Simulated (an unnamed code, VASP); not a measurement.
**B (Boron): VASP beside the unnamed code**

Wanted: the spread between two codes on one cell, functional and k mesh.

Calculated with the unnamed code; plane waves, with VASP 6.6.1 beside it; single point at PBEsol, single point at r2SCAN and single point at PBE.

## 1. Starting point

Symmetry: R-3m, No. 166, trigonal system. Conventional cell: a = 4.918 Å, b = 4.918 Å, c = 12.581 Å, α = 90.00°, β = 90.00°, γ = 120.00°. Nearest to B lie 5 B at 1.79 to 1.81 Å. Nearest to B lie 6 B at 1.67 to 1.81 Å.

## 2. The unnamed code: single point, PBEsol

The unnamed code runs on its default PAW (the set named soft_2) files.

With cell and atoms fixed, the geometry can't cause a difference; cores, projectors, grids and the points listed under the comparison can.

The input, input.yaml:

```yaml
crystal:
  lattice:
    - [2.45895, 1.4196754444, 4.1935]
    - [-2.45895, 1.4196754444, 4.1935]
    - [0.0, -2.8393508888, 4.1935]
  atoms:
    - { symbol: B, position: [0.77882, 0.77882, 0.3694] }
    - { symbol: B, position: [0.3694, 0.77882, 0.77882] }
    - { symbol: B, position: [0.77882, 0.3694, 0.77882] }
    - { symbol: B, position: [0.6306, 0.22118, 0.22118] }
    - { symbol: B, position: [0.22118, 0.22118, 0.6306] }
    - { symbol: B, position: [0.22118, 0.6306, 0.22118] }
    - { symbol: B, position: [0.98981, 0.98981, 0.34639] }
    - { symbol: B, position: [0.34639, 0.98981, 0.98981] }
    - { symbol: B, position: [0.98981, 0.34639, 0.98981] }
    - { symbol: B, position: [0.65361, 0.01019, 0.01019] }
    - { symbol: B, position: [0.01019, 0.01019, 0.65361] }
    - { symbol: B, position: [0.01019, 0.65361, 0.01019] }
hamiltonian:
  xc: pbesol
  pseudopotentials: { kind: paw }
kpoints:
  mp_grid: { grid: [6, 6, 6] }
scf:
  occupations: { method: gaussian, width: 0.05 }
  n_extra_bands: 7
output:
  forces: true
  stress: true
  eigenvalues: true
```

On the command line:

```
dft run input.yaml --threads 4 --pin off --max-ram 9216MiB --backend cpu --events-out ev --progress --plain --runs-dir out
```

Numbers of over 12 decimals in the logs are rounded to 6 here.

Log:

```text
scf.n_extra_bands = 7 over 18 filled bands (N_el = 36.0): the run solves 25 bands
Engine: dft, aarch64-unknown-linux-gnu
Pseudopotentials: kind: paw
Pseudopotential: B, paw, valence charge 3, recommended cutoff 420 eV (normal), B.paw
Functional definition: PBEsol
  exchange = pbesol_x
  correlation = pbesol_c
Crystal: 12 atoms, lattice volume = 87.835 Å³
Basis set: ecut = 420 eV, 1731 PW (Γ), exchange–correlation on 72×72×72 points (8 copies of the dense FFT grid, shifted against one another)
Bands: 25, of which v1, the nominal top of the filled ones, is band 18 counted from 1 (17 counted from 0)
Symmetry: 12 space group operations
Space group: R-3m (ITA 166), of the structure as read, at distance tolerance 4.4e-5 Å
k-points: 32 of 216
Non-local potential: B, projectors of the file, l = 0: 2, l = 1: 2, l = 2: 1
PAW form: soft (Blöchl's): semilocal exchange-correlation on the pseudo side does not see the compensation charge
PAW frozen core: B, regenerated for the run's functional, and the local potential with it (the file was generated under x = pbe(κ = 0.804, μ = 0.219515), c = pbe(β = 0.066725))
PAW one-centre angular grid: B, 110 points (default); XC on 64 Gauss nodes
Initial density: superposition of atomic densities (neutral atoms: chi_scale 0, normalization atom), corrected by the library's trained network
Initial wavefunctions: pseudopotential atomic-orbital guess
Functional: x = pbesol(κ = 0.804, μ = 0.123457), c = pbesol(β = 0.046)
SCF iter   1: F=—  HF=-1831.993571 eV  |F-HF|=—  |Δ(HF+E_count)|=         —  Δρ=6.43e-3  dr2=3.12e-2  ethr=1.77e-3  ⟨swp⟩=6.8  Hψ=4297  notcnv=0  defer=2
preconditioner: auto → none  [insulator: Δε(μ)=1.447 eV  Ē_g=10.660 eV  σ=0.050 eV  W_gap=1.00  n_scr=14 (ndim 8)  ℏωp=23.8 eV  f_vac=0.000  D(μ)=0.00/eV (n_scr^D=0)  ε∞_Penn≈6.0]
SCF iter   2: F=—  HF=-1831.983974 eV  |F-HF|=—  |Δ(HF+E_count)|=   9.60e-3  Δρ=2.72e-3  dr2=3.90e-3  ethr=8.67e-5  ⟨swp⟩=2.5  Hψ=1619  notcnv=0  defer=26
SCF iter   3: F=—  HF=-1831.983199 eV  |F-HF|=—  |Δ(HF+E_count)|=   7.75e-4  Δρ=4.89e-4  dr2=2.68e-4  ethr=1.08e-5  ⟨swp⟩=2.8  Hψ=1452  notcnv=0  defer=26
SCF iter   4: F=—  HF=-1831.983161 eV  |F-HF|=—  |Δ(HF+E_count)|=   3.81e-5  Δρ=2.43e-4  dr2=6.39e-5  ethr=7.44e-7  ⟨swp⟩=2.0  Hψ=1271  notcnv=0  defer=26
SCF iter   5: F=—  HF=-1831.983146 eV  |F-HF|=—  |Δ(HF+E_count)|=   1.44e-5  Δρ=8.17e-5  dr2=5.55e-6  ethr=1.77e-7  ⟨swp⟩=2.6  Hψ=1203  notcnv=0  defer=26
SCF iter   6: F=—  HF=-1831.983145 eV  |F-HF|=—  |Δ(HF+E_count)|=   6.70e-7  Δρ=1.64e-5  dr2=2.12e-7  ethr=1.54e-8  ⟨swp⟩=2.3  Hψ=1201  notcnv=0  defer=26
SCF iter   7: F=-1831.983145 eV  HF=-1831.983145 eV  |F-HF|=1.15e-9  |Δ(HF+E_count)|=   1.38e-8  Δρ=2.82e-6  dr2=5.20e-9  ethr=2.78e-10  ⟨swp⟩=9.4  Hψ=3584  notcnv=0
SCF 1 converged in 7 iterations: F = -1831.983145 eV  dr2 = 5.20e-9
  greatest PAW one-centre occupation: 0.545 electrons in one spin orbital (limit 2), on the B atom at site 11 (counted from 0), in its partial waves of l = 0
SCF converged after 7 iterations
Free energy (F): -1831.983145 eV
Harris-Foulkes:  -1831.983145 eV  (|F-HF|=1.15e-9)
Internal energy: -1831.983145 eV  (E = F + TS)
E sigma→0 (E₀):  -1831.983145 eV
Fermi energy:    9.641596 eV
--- Per-component energies (eV) ---
  E_band       = 88.900687
  E_kinetic    = 593.764392
  E_local      = -367.563366  (includes V_loc(G=0)·N_el)
  E_nonlocal   = 135.481345
  E_hartree    = 109.839351
  E_xc         = -386.129895
  E_vxc        = -460.153147  (∫ρ·V_xc dr)
  E_paw        = -905.573440  (= ΣΔE_a)
  E_vpaw       = -32.307431  (= ΣTr[D̂ρ^β])
  E_aug_tail   = -0.000034  (compensation charges beyond the density's cutoff)
  E_ewald      = -1011.978030
  E_core_change = 0.176531  (= ΣΔE_core)
  E_smearing   = -0.000000  (= −TS)
  E_closure    = 0.000000  (closes the sum)
  Σ components = -1831.983145   (vs F -1831.983145, Δ=0.00e0)
--- Forces (eV/Å), atoms counted from 1 ---
  atom   1  B      0.00000000     0.08910000     0.04199938
  atom   2  B     -0.07716286    -0.04455000     0.04199938
  atom   3  B      0.07716286    -0.04455000     0.04199938
  atom   4  B      0.07716286     0.04455000    -0.04199938
  atom   5  B      0.00000000    -0.08910000    -0.04199938
  atom   6  B     -0.07716286     0.04455000    -0.04199938
  atom   7  B      0.00000000     0.12388578    -0.17723620
  atom   8  B     -0.10728823    -0.06194289    -0.17723620
  atom   9  B      0.10728823    -0.06194289    -0.17723620
  atom  10  B      0.10728823     0.06194289     0.17723620
  atom  11  B      0.00000000    -0.12388578     0.17723620
  atom  12  B     -0.10728823     0.06194289     0.17723620
  max |Σ_I F_I| component: 8.33e-17 eV/Å
--- Stress (GPa, compression-positive) ---
       -5.493058      -0.000000      -0.000000
       -0.000000      -5.493058       0.000000
       -0.000000       0.000000      -4.686878
  P = ⅓ Tr σ = -5.2243 GPa (-52.243 kbar)
--- Band table (eV; the first three rows and the last of 32) ---
  k-point 0: bands = [... 14 lower, 7.5474, 8.0824, 8.0824, 8.5802, 10.3439, 13.3956, 13.3956, 13.6050, ... 3 higher]
  k-point 1: bands = [... 14 lower, 7.2254, 7.6081, 7.7069, 8.2409, 10.5932, 12.3738, 12.8457, 14.1474, ... 3 higher]
  k-point 2: bands = [... 14 lower, 6.4072, 6.5723, 6.8974, 8.3049, 10.9402, 12.5253, 12.7353, 13.2141, ... 3 higher]
  k-point 31: bands = [... 14 lower, 5.9624, 7.0745, 7.0745, 8.9400, 11.5040, 11.6538, 11.6538, 13.7749, ... 3 higher]
```

The job ended after 1.3 s (4 threads of Arm Neoverse V2, shared host; peak memory 0.39 GiB; 4.7 s of CPU time).

The run ends at a pressure of -5.22 GPa, with forces up to 0.22 eV/Å.

## 3. VASP: single point, PBEsol

The same cell, functional, mesh and smearing now go to VASP, with its own data sets and cutoff.

Lines of VASP's logs that name or quote its potential files are left out.

The input, INCAR:

```
SYSTEM = B
PREC = Accurate
ENCUT = 420
EDIFF = 1E-05
NELM = 100
ISMEAR = 0
SIGMA = 0.05
LREAL = .FALSE.
ALGO = Normal
GGA = PS
NBANDS = 30
LORBIT = 11
LWAVE = .FALSE.
LCHARG = .FALSE.
KPAR = 16
```

The input, POSCAR:

```
B
1.0
    2.4589500000      1.4196754444      4.1935000000
   -2.4589500000      1.4196754444      4.1935000000
    0.0000000000     -2.8393508888      4.1935000000
B
12
Direct
    0.7788200000      0.7788200000      0.3694000000
    0.3694000000      0.7788200000      0.7788200000
    0.7788200000      0.3694000000      0.7788200000
    0.6306000000      0.2211800000      0.2211800000
    0.2211800000      0.2211800000      0.6306000000
    0.2211800000      0.6306000000      0.2211800000
    0.9898100000      0.9898100000      0.3463900000
    0.3463900000      0.9898100000      0.9898100000
    0.9898100000      0.3463900000      0.9898100000
    0.6536100000      0.0101900000      0.0101900000
    0.0101900000      0.0101900000      0.6536100000
    0.0101900000      0.6536100000      0.0101900000
```

The input, KPOINTS:

```
Automatic mesh
0
Gamma
6 6 6
0 0 0
```

The projector-augmented-wave data sets are B (PBE family, release 64).

On the command line:

```
mpirun -np 16 vasp_std
```

Log:

```text
[banner, memory and clock lines left out]
running   16 mpi-ranks, on    1 nodes
 distrk:  each k-point on    1 cores,   16 groups
 distr:  one band on    1 cores,    1 groups

 POSCAR found type information on POSCAR B
 POSCAR found :  1 types and      12 ions
|                                                                             |
|           W    W    AA    RRRRR   N    N  II  N    N   GGGG   !!!           |
|           W    W   A  A   R    R  NN   N  II  NN   N  G    G  !!!           |
|           W    W  A    A  R    R  N N  N  II  N N  N  G       !!!           |
|           W WW W  AAAAAA  RRRRR   N  N N  II  N  N N  G  GGG   !            |
|           WW  WW  A    A  R   R   N   NN  II  N   NN  G    G                |
|           W    W  A    A  R    R  N    N  II  N    N   GGGG   !!!           |
|                                                                             |
|     For optimal performance we recommend to set                             |
|       NCORE = 2 up to number-of-cores-per-socket                            |
|     NCORE specifies how many cores store one orbital (NPAR=cpu/NCORE).      |
|     This setting can greatly improve the performance of VASP for DFT.       |
|     The default, NCORE=1 might be grossly inefficient on modern             |
|     multi-core architectures or massively parallel machines. Do your        |
|     Unfortunately you need to use the default for GW and RPA                |
|     calculations (for HF NCORE is supported but not extensively tested      |
|     yet).                                                                   |
|                                                                             |

|                                                                             |
|               ----> ADVICE to this user running VASP <----                  |
|                                                                             |
|     You enforced a specific xc type in the INCAR file but a different       |
|     [... a line on the potential file left out ...]
|     I HOPE YOU KNOW WHAT YOU ARE DOING!                                     |
|                                                                             |

 LDA part: xc-table for (Slater+PW92), standard interpolation
 POSCAR, INCAR and KPOINTS ok, starting setup
 FFT: planning ... GRIDC
 FFT: planning ... GRID_SOFT
 FFT: planning ... GRID
 WAVECAR not read
 entering main loop
       N       E                     dE             d eps       ncg     rms          rms(c)
DAV:   1     0.479327615961E+02    0.47933E+02   -0.14496E+04  1920   0.924E+02
DAV:   2    -0.843401677828E+02   -0.13227E+03   -0.12567E+03  2428   0.191E+02
DAV:   3    -0.888786051616E+02   -0.45384E+01   -0.45055E+01  2576   0.323E+01
DAV:   4    -0.889089116900E+02   -0.30307E-01   -0.30276E-01  2512   0.277E+00
DAV:   5    -0.889092344128E+02   -0.32272E-03   -0.32267E-03  2520   0.277E-01    0.110E+01
DAV:   6    -0.852426266143E+02    0.36666E+01   -0.42903E+00  2242   0.103E+01    0.603E+00
DAV:   7    -0.844582739221E+02    0.78435E+00   -0.20589E+00  2412   0.679E+00    0.198E+00
DAV:   8    -0.844220739238E+02    0.36200E-01   -0.27402E-01  2292   0.265E+00    0.461E-01
DAV:   9    -0.844214392189E+02    0.63470E-03   -0.26748E-02  2314   0.883E-01    0.157E-01
DAV:  10    -0.844212306920E+02    0.20853E-03   -0.38673E-03  2302   0.341E-01    0.422E-02
DAV:  11    -0.844212444165E+02   -0.13724E-04   -0.25018E-04  2376   0.857E-02    0.168E-02
DAV:  12    -0.844212281413E+02    0.16275E-04   -0.55736E-05  2424   0.402E-02    0.567E-03
DAV:  13    -0.844212314914E+02   -0.33501E-05   -0.11307E-05  1768   0.164E-02
   1 F= -.84421231E+02 E0= -.84421231E+02  d E =-.852255E-18
```

Parts of OUTCAR (step 3):

```text
ion  position               nearest neighbor table
   1  0.779  0.779  0.369-   4 1.79   6 1.79   7 1.80  10 1.81  12 1.81   3 2.01   2 2.01
   2  0.369  0.779  0.779-   6 1.79   5 1.79   8 1.80  12 1.81  11 1.81   1 2.01   3 2.01
   3  0.779  0.369  0.779-   4 1.79   5 1.79   9 1.80  10 1.81  11 1.81   1 2.01   2 2.01
   4  0.631  0.221  0.221-   3 1.79   1 1.79  10 1.80   9 1.81   7 1.81   5 2.01   6 2.01
   5  0.221  0.221  0.631-   2 1.79   3 1.79  11 1.80   9 1.81   8 1.81   6 2.01   4 2.01
   6  0.221  0.631  0.221-   2 1.79   1 1.79  12 1.80   8 1.81   7 1.81   5 2.01   4 2.01
   7  0.990  0.990  0.346-  11 1.67   9 1.75   8 1.75   1 1.80   6 1.81   4 1.81
   8  0.346  0.990  0.990-  10 1.67   7 1.75   9 1.75   2 1.80   6 1.81   5 1.81
   9  0.990  0.346  0.990-  12 1.67   7 1.75   8 1.75   3 1.80   4 1.81   5 1.81
  10  0.654  0.010  0.010-   8 1.67  11 1.75  12 1.75   4 1.80   3 1.81   1 1.81
  11  0.010  0.010  0.654-   7 1.67  10 1.75  12 1.75   5 1.80   2 1.81   3 1.81
  12  0.010  0.654  0.010-   9 1.67  11 1.75  10 1.75   6 1.80   2 1.81   1 1.81

  LATTYP: Found a trigonal (rhomboedric) cell.
 ALAT       =     5.0643218421
 COS(alpha) =     0.5284944640

 Subroutine GETGRP returns: Found 12 space group operations
 (whereof 12 operations were pure point group operations)

The static configuration has the point symmetry D_3d.

 Found     32 irreducible k-points:

   k-points           NKPTS =     32   k-points in BZ     NKDIM =     32   number of bands    NBANDS=     30

   dimension x,y,z NGX =    36 NGY =   36 NGZ =   36
   dimension x,y,z NGXF=    72 NGYF=   72 NGZF=   72

   ENCUT  =  420.0 eV  30.87 Ry    5.56 a.u.   8.46  8.46  8.46*2*pi/ulx,y,z

   NELECT =      36.0000    total number of electrons

 k-points in reciprocal lattice and weights: Automatic mesh
   0.00000000  0.00000000  0.00000000       0.005
   0.16666667 -0.00000000  0.00000000       0.028
   0.33333333 -0.00000000  0.00000000       0.028
   0.50000000  0.00000000 -0.00000000       0.014
   0.16666667  0.16666667  0.00000000       0.028
   0.33333333  0.16666667 -0.00000000       0.056
   0.50000000  0.16666667  0.00000000       0.056
  -0.33333333  0.16666667 -0.00000000       0.056
  -0.16666667  0.16666667  0.00000000       0.028
[...]
-0.33333333  0.50000000  0.33333333       0.028
   0.50000000  0.50000000  0.50000000       0.005

 average (electrostatic) potential at core
       1 -27.1192       2 -27.1192       3 -27.1192       4 -27.1192       5 -27.1192
       6 -27.1192       7 -25.6570       8 -25.6570       9 -25.6570      10 -25.6570
      11 -25.6570      12 -25.6570

 E-fermi :   6.0933

 k-point     1 :       0.0000    0.0000    0.0000
  band No.  band energies     occupation
    ...
     14       1.3487      2.00000
     15       4.4146      2.00000
     16       4.9599      2.00000
     17       4.9599      2.00000
     18       5.4468      2.00000
     19       7.2093      0.00000
     20      10.2563      0.00000
     21      10.2563      0.00000
     22      10.4690      0.00000
     23      10.4690      0.00000
    ...

 k-point     2 :       0.1667   -0.0000    0.0000
  band No.  band energies     occupation
    ...
     14       2.0774      2.00000
     15       4.0959      2.00000
     16       4.4760      2.00000
     17       4.5800      2.00000
     18       5.1166      2.00000
     19       7.4577      0.00000
     20       9.2366      0.00000
     21       9.7075      0.00000
     22      11.0100      0.00000
     23      11.4799      0.00000
    ...

 k-point     3 :       0.3333   -0.0000    0.0000
  band No.  band energies     occupation
    ...
     14       2.6383      2.00000
     15       3.2791      2.00000
     16       3.4354      2.00000
     17       3.7650      2.00000
     18       5.1825      2.00000
     19       7.8040      0.00000
     20       9.3906      0.00000
     21       9.5983      0.00000
     22      10.0778      0.00000
     23      11.0596      0.00000
    ...

  Total       -2.7613787     -2.7613787     -2.2498400      0.0000000      0.0000000      0.0000000
  in kB      -50.3697604    -50.3697604    -41.0388841      0.0000000      0.0000000      0.0000000
  external PRESSURE =     -47.2594683 kB  Pullay stress =       0.0000000 kB

  energy-cutoff  :      420.00
  volume of cell :       87.83
      direct lattice vectors                 reciprocal lattice vectors
     2.458950000  1.419675444  4.193500000     0.203338823  0.117397724  0.079488097
    -2.458950000  1.419675444  4.193500000    -0.203338823  0.117397724  0.079488097
     0.000000000 -2.839350889  4.193500000     0.000000000 -0.234795449  0.079488097

 POSITION                                       TOTAL-FORCE (eV/Angst)
 -----------------------------------------------------------------------------------
      0.00000      1.16249      8.08104         0.000000      0.052977      0.032317
     -1.00674     -0.58124      8.08104        -0.045880     -0.026489      0.032317
      1.00674     -0.58124      8.08104         0.045880     -0.026489      0.032317
      1.00674      0.58124      4.49946         0.045880      0.026489     -0.032317
      0.00000     -1.16249      4.49946         0.000000     -0.052977     -0.032317
     -1.00674      0.58124      4.49946        -0.045880      0.026489     -0.032317
      0.00000      1.82690      9.75412         0.000000      0.120054     -0.185839
     -1.58214     -0.91345      9.75412        -0.103970     -0.060027     -0.185839
      1.58214     -0.91345      9.75412         0.103970     -0.060027     -0.185839
      1.58214      0.91345      2.82638         0.103970      0.060027      0.185839
      0.00000     -1.82690      2.82638         0.000000     -0.120054      0.185839
     -1.58214      0.91345      2.82638        -0.103970      0.060027      0.185839
 -----------------------------------------------------------------------------------
    total drift:                               -0.000000      0.000000      0.000000

  FREE ENERGIE OF THE ION-ELECTRON SYSTEM (eV)
  ---------------------------------------------------
  free  energy   TOTEN  =       -84.4212314914 eV

  energy  without entropy=      -84.4212314914  energy(sigma->0) =      -84.42123149

 total charge
# of ion       s       p       d       tot
------------------------------------------
    1        0.652   1.274   0.000   1.926
    2        0.652   1.274   0.000   1.926
    3        0.652   1.274   0.000   1.926
    4        0.652   1.274   0.000   1.926
    5        0.652   1.274   0.000   1.926
    6        0.652   1.274   0.000   1.926
    7        0.701   1.384   0.000   2.085
    8        0.701   1.384   0.000   2.085
    9        0.701   1.384   0.000   2.085
   10        0.701   1.384   0.000   2.085
   11        0.701   1.384   0.000   2.085
   12        0.701   1.384   0.000   2.085
--------------------------------------------------
tot          8.119  15.947   0.000  24.066

[... 3 further parts left out ...]
```

The run ends at a pressure of -4.73 GPa, with forces up to 0.22 eV/Å.

## 4. Comparison

Known differences besides the PAW data sets themselves: the unnamed code makes its cores anew for this functional, VASP keeps those of its PBE data sets; VASP leaves aspherical gradient terms in its spheres out (LASPH is not set), the unnamed code keeps them. Total energies have different zeros and are not compared.

The two programs side by side:

```
              quantity  unnamed  VASP  difference
        pressure (GPa)   -5.22  -4.73       -0.50
gap on the k mesh (eV)   1.404  1.402      +0.002
```

Forces on 10 of the 12 atoms, picked by the larger force of the two programs (eV/Å; atoms numbered as in POSCAR):

```
atom         unnamed x, y, z            VASP x, y, z
  B2   -0.077, -0.045, 0.042   -0.046, -0.026, 0.032
  B3    0.077, -0.045, 0.042    0.046, -0.026, 0.032
  B4    0.077, 0.045, -0.042    0.046, 0.026, -0.032
  B6   -0.077, 0.045, -0.042   -0.046, 0.026, -0.032
  B7    0.000, 0.124, -0.177    0.000, 0.120, -0.186
  B8  -0.107, -0.062, -0.177  -0.104, -0.060, -0.186
  B9   0.107, -0.062, -0.177   0.104, -0.060, -0.186
 B10     0.107, 0.062, 0.177     0.104, 0.060, 0.186
 B11    0.000, -0.124, 0.177    0.000, -0.120, 0.186
 B12    -0.107, 0.062, 0.177    -0.104, 0.060, 0.186
```

The forces differ by 16 meV/Å r.m.s., which is 16.8 % of the r.m.s. force of 0.09 eV/Å (both taken over all components). The unnamed code's pressure holds a Pulay correction of 0.34 GPa; VASP's holds none.

## 5. Looking for the cause

The difference is large enough to ask for its cause, so further runs change the set-up of one program at a time, as the table lists.

```
                                                           run  r.m.s. force difference (meV/Å)
                                                      as above                               16
cores kept as stored, as VASP does, whose cores stay as stored                               13
                            unnamed's all-electron LAPW method                               17
                      unnamed's larger PAW set (cutoff 760 eV)                               15
                   norm-conserving potentials (cutoff 1034 eV)                              1.5
```

Wall times of the further runs, in the table's order: the unnamed code 1.7 s, the unnamed code 16 s, the unnamed code 2.6 s and the unnamed code 5.4 s, on 4 threads of Arm Neoverse V2, shared host.

[end of part 1 of 2]

[Lines on the potential files, build, host, timing and source positions are cut from VASP's logs without a mark.]

[Logs are printed without paths, hosts, clocks, repeated set-up lines and the standing remarks that a program may print on its own settings, such as how far it seeks lower states.]

[Hosts, paths, dates, database ids (printed as entryN), source tags and the programs' standing remarks are cut or masked in the printed files.]
